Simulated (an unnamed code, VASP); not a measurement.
**KTe (P6_3/mmc) in two plane-wave programs**

Aim: how closely do two programs agree when they are given the same cell, functional and k mesh? The cell is taken from a series of runs on this material, whose earlier steps may have relaxed, scaled, displaced or heated it; both programs get it as it stands.

Calculated with the unnamed code; plane waves, with VASP 6.6.1 beside it; HSE06.

## 1. The structure

The structure is hexagonal, space group P6_3/mmc (No. 194). The conventional cell has a = 5.553 Å, b = 5.553 Å, c = 11.989 Å, α = 90.00°, β = 90.00°, γ = 120.00°. Nearest to K lie 6 Te at 3.58 Å. K has 6 Te at 3.50 Å nearest. Nearest to Te lie 1 Te at 2.81 Å and 6 K at 3.50 to 3.58 Å. Farther neighbours and most contacts between anions are not listed.

As a file:

```cif
data_structure
_symmetry_space_group_name_H-M 'P6_3/mmc'
_symmetry_Int_Tables_number 194
_cell_length_a 5.5533
_cell_length_b 5.5533
_cell_length_c 11.9887
_cell_angle_alpha 90.000
_cell_angle_beta 90.000
_cell_angle_gamma 120.000
_cell_volume 320.19
loop_
_atom_site_label
_atom_site_type_symbol
_atom_site_symmetry_multiplicity
_atom_site_Wyckoff_symbol
_atom_site_fract_x
_atom_site_fract_y
_atom_site_fract_z
_atom_site_occupancy
K1 K 2 a 0.00000 0.00000 0.00000 1
K2 K 2 c 0.33333 0.66667 0.25000 1
Te1 Te 4 f 0.33333 0.66667 0.63283 1
```

## 2. VASP: single point, HSE06

A single point takes one fixed geometry, so differences don't come from the geometry; what else differs is listed under the comparison.

Lines of VASP's logs that name or quote its potential files are left out.

The run reads the wave functions of an earlier VASP run, which isn't shown here.

INCAR

```
SYSTEM = KTe
PREC = Accurate
ENCUT = 400
EDIFF = 1E-06
NELM = 100
ISMEAR = -1
SIGMA = 0.01
LREAL = .FALSE.
ALGO = Normal
LHFCALC = .TRUE.
AEXX = 0.25
GGA = PE
HFSCREEN = 0.208
LASPH = .TRUE.
NBANDS = 38
PRECFOCK = Fast
LORBIT = 11
LWAVE = .FALSE.
LCHARG = .FALSE.
KPAR = 4
NCORE = 4
ISIF = 2
```

POSCAR

```
KTe
1.0
    5.5533101225      0.0000000285      0.0000000000
   -2.7766550859      4.8093076270      0.0000000000
    0.0000000000      0.0000000000     11.9887180981
K Te
4 4
Direct
    0.0000000000      0.0000000000      0.0000000000
    0.0000000000      0.0000000000      0.5000000000
    0.3333333333      0.6666666667      0.2500000000
    0.6666666667      0.3333333333      0.7500000000
    0.3333333333      0.6666666667      0.6328339053
    0.6666666667      0.3333333333      0.1328339053
    0.6666666667      0.3333333333      0.3671660947
    0.3333333333      0.6666666667      0.8671660947
```

KPOINTS

```
Automatic mesh
0
Gamma
4 4 2
0 0 0
```

PAW data sets: K_sv and Te (PBE family, release 64).

The run is started by

```
> mpirun -np 16 vasp_std
```

Numbers of over 12 decimals in the logs are rounded to 6 here.

Output:

```text
[banner, memory and clock lines left out]
running   16 mpi-ranks, on    1 nodes
 distrk:  each k-point on    4 cores,    4 groups
 distr:  one band on    4 cores,    1 groups

 POSCAR found type information on POSCAR K Te
 POSCAR found :  2 types and       8 ions
 LDA part: xc-table for (Slater+PW92), standard interpolation
 found WAVECAR, reading the header
 POSCAR, INCAR and KPOINTS ok, starting setup
 FFT: planning ... GRIDC
 FFT: planning ... GRID_SOFT
 FFT: planning ... GRID
 reading WAVECAR
 the WAVECAR file was read successfully
 initial charge from wavefunction
 entering main loop
       N       E                     dE             d eps       ncg     rms          rms(c)
DAV:   1    -0.277862083120E+02   -0.27786E+02   -0.39810E+00   620   0.917E+00    0.189E+01
DAV:   2    -0.278107704479E+02   -0.24562E-01   -0.87195E-02   850   0.138E+00    0.125E+01
DAV:   3    -0.278095487392E+02    0.12217E-02   -0.31733E-03   808   0.260E-01    0.752E+00
DAV:   4    -0.278089091836E+02    0.63956E-03   -0.49687E-04   824   0.110E-01    0.449E+00
DAV:   5    -0.278087110943E+02    0.19809E-03   -0.16577E-04   840   0.534E-02    0.269E+00
DAV:   6    -0.278086543190E+02    0.56775E-04   -0.58255E-05   856   0.280E-02    0.161E+00
DAV:   7    -0.278086444467E+02    0.98723E-05   -0.22239E-05   728   0.161E-02    0.957E-01
DAV:   8    -0.278086455919E+02   -0.11452E-05   -0.68914E-06   594   0.108E-02    0.571E-01
DAV:   9    -0.278086488399E+02   -0.32480E-05   -0.28177E-06   570   0.710E-03    0.340E-01
DAV:  10    -0.278086515372E+02   -0.26973E-05   -0.10995E-06   450   0.490E-03    0.203E-01
DAV:  11    -0.278086534076E+02   -0.18704E-05   -0.72474E-07   442   0.385E-03    0.121E-01
DAV:  12    -0.278086545699E+02   -0.11623E-05   -0.35746E-07   436   0.268E-03    0.715E-02
DAV:  13    -0.278086552716E+02   -0.70169E-06   -0.18558E-07   412   0.190E-03
   1 F= -.27808655E+02 E0= -.27808655E+02  d E =-.307270E-15
```

Parts of OUTCAR (step 2):

```text
ion  position               nearest neighbor table
   1  0.000  0.000  0.000-   6 3.58   8 3.58   6 3.58   8 3.58   6 3.58   8 3.58
   2  0.000  0.000  0.500-   7 3.58   5 3.58   7 3.58   5 3.58   7 3.58   5 3.58
   3  0.333  0.667  0.250-   6 3.50   7 3.50   6 3.50   7 3.50   6 3.50   7 3.50
   4  0.667  0.333  0.750-   5 3.50   8 3.50   5 3.50   8 3.50   5 3.50   8 3.50
   5  0.333  0.667  0.633-   8 2.81   4 3.50   4 3.50   4 3.50   2 3.58   2 3.58   2 3.58
   6  0.667  0.333  0.133-   7 2.81   3 3.50   3 3.50   3 3.50   1 3.58   1 3.58   1 3.58
   7  0.667  0.333  0.367-   6 2.81   3 3.50   3 3.50   3 3.50   2 3.58   2 3.58   2 3.58
   8  0.333  0.667  0.867-   5 2.81   4 3.50   4 3.50   4 3.50   1 3.58   1 3.58   1 3.58

  LATTYP: Found a hexagonal cell.
 ALAT       =     5.5533101225
 C/A-ratio  =     2.1588418139

 Subroutine GETGRP returns: Found 24 space group operations
 (whereof 12 operations were pure point group operations)

The static configuration has the point symmetry D_3d.
 The point group associated with its full space group is D_6h.

 Found      8 irreducible k-points:

   k-points           NKPTS =      8   k-points in BZ     NKDIM =     32   number of bands    NBANDS=     38

   dimension x,y,z NGX =    36 NGY =   36 NGZ =   80
   dimension x,y,z NGXF=    72 NGYF=   72 NGZF=  160

   ENCUT  =  400.0 eV  29.40 Ry    5.42 a.u.   9.06  9.06 19.55*2*pi/ulx,y,z

   NELECT =      60.0000    total number of electrons

 k-points in reciprocal lattice and weights: Automatic mesh
   0.00000000  0.00000000  0.00000000       0.031
   0.25000000  0.00000000  0.00000000       0.188
   0.50000000  0.00000000  0.00000000       0.094
   0.25000000  0.25000000  0.00000000       0.188
   0.00000000  0.00000000  0.50000000       0.031
   0.25000000  0.00000000  0.50000000       0.188
   0.50000000  0.00000000  0.50000000       0.094
   0.25000000  0.25000000  0.50000000       0.188

  exchange ACFDT corr.  =         0.00000000  see jH, gK, PRB 81, 115126

 average (electrostatic) potential at core
       1 -30.7988       2 -30.7988       3 -30.7941       4 -30.7941       5 -87.9818
       6 -87.9818       7 -87.9818       8 -87.9818

 E-fermi :   1.5692

 k-point     1 :       0.0000    0.0000    0.0000
  band No.  band energies     occupation
    ...
     26      -0.5174      2.00000
     27       0.5111      2.00000
     28       0.5111      2.00000
     29       1.2437      2.00000
     30       1.2437      2.00000
     31       2.6739      0.00000
     32       4.2255      0.00000
     33       4.2500      0.00000
     34       4.5743      0.00000
     35       6.2942      0.00000
    ...

 k-point     2 :       0.2500    0.0000    0.0000
  band No.  band energies     occupation
    ...
     26      -0.5395      2.00000
     27       0.3346      2.00000
     28       0.4679      2.00000
     29       0.7168      2.00000
     30       1.1207      2.00000
     31       3.1532      0.00000
     32       4.1442      0.00000
     33       5.0676      0.00000
     34       5.3507      0.00000
     35       5.9650      0.00000
    ...

 k-point     3 :       0.5000    0.0000    0.0000
  band No.  band energies     occupation
    ...
     26      -0.5621      2.00000
     27      -0.0348      2.00000
     28       0.4273      2.00000
     29       0.5872      2.00000
     30       1.0059      2.00000
     31       3.6358      0.00000
     32       3.7981      0.00000
     33       4.9266      0.00000
     34       5.5557      0.00000
     35       6.4605      0.00000
    ...

  Total        1.6928785      1.6928785      0.6111808      0.0000000      0.0000000      0.0000000
  in kB        8.4708917      8.4708917      3.0582504      0.0000000      0.0000000      0.0000000
  external PRESSURE =       6.6666779 kB  Pullay stress =       0.0000000 kB

  energy-cutoff  :      400.00
  volume of cell :      320.19
      direct lattice vectors                 reciprocal lattice vectors
     5.553310123  0.000000029  0.000000000     0.180072781  0.103965070  0.000000000
    -2.776655086  4.809307627  0.000000000    -0.000000001  0.207930138  0.000000000
     0.000000000  0.000000000 11.988718098     0.000000000  0.000000000  0.083411754

 POSITION                                       TOTAL-FORCE (eV/Angst)
 -----------------------------------------------------------------------------------
      0.00000      0.00000      0.00000        -0.000000      0.000000      0.000000
      0.00000      0.00000      5.99436        -0.000000      0.000000      0.000000
     -0.00000      3.20621      2.99718         0.000000     -0.000000     -0.000000
      2.77666      1.60310      8.99154        -0.000000     -0.000000      0.000000
     -0.00000      3.20621      7.58687         0.000000     -0.000000      0.236696
      2.77666      1.60310      1.59251         0.000000      0.000000      0.236696
      2.77666      1.60310      4.40185        -0.000000      0.000000     -0.236696
     -0.00000      3.20621     10.39621        -0.000000     -0.000000     -0.236696
 -----------------------------------------------------------------------------------
    total drift:                                0.000001     -0.000000     -0.000000

  FREE ENERGIE OF THE ION-ELECTRON SYSTEM (eV)
  ---------------------------------------------------
  free  energy   TOTEN  =       -27.8086552716 eV

  energy  without entropy=      -27.8086552716  energy(sigma->0) =      -27.80865527

 total charge
# of ion       s       p       d       tot
------------------------------------------
    1        1.962   5.620   0.022   7.604
    2        1.962   5.620   0.022   7.604
    3        1.960   5.622   0.028   7.610
    4        1.960   5.622   0.028   7.610
    5        1.327   2.159   0.016   3.502
    6        1.327   2.159   0.016   3.502
    7        1.327   2.159   0.016   3.502
    8        1.327   2.159   0.016   3.502
--------------------------------------------------
tot         13.153  31.120   0.166  44.439

[... 3 further parts left out ...]
```

The run ends at a pressure of 0.67 GPa, with forces up to 0.24 eV/Å.

[end of part 1 of 2]

[Lines on the potential files, build, host, timing and source positions are cut from VASP's logs without a mark.]

[Logs are printed without paths, hosts, clocks, repeated set-up lines and the standing remarks that a program may print on its own settings, such as how far it seeks lower states.]

[Hosts, paths, dates, database ids (printed as entryN), source tags and the programs' standing remarks are cut or masked in the printed files.]

[VASP runs that did not converge can be left out without a line of their own.]
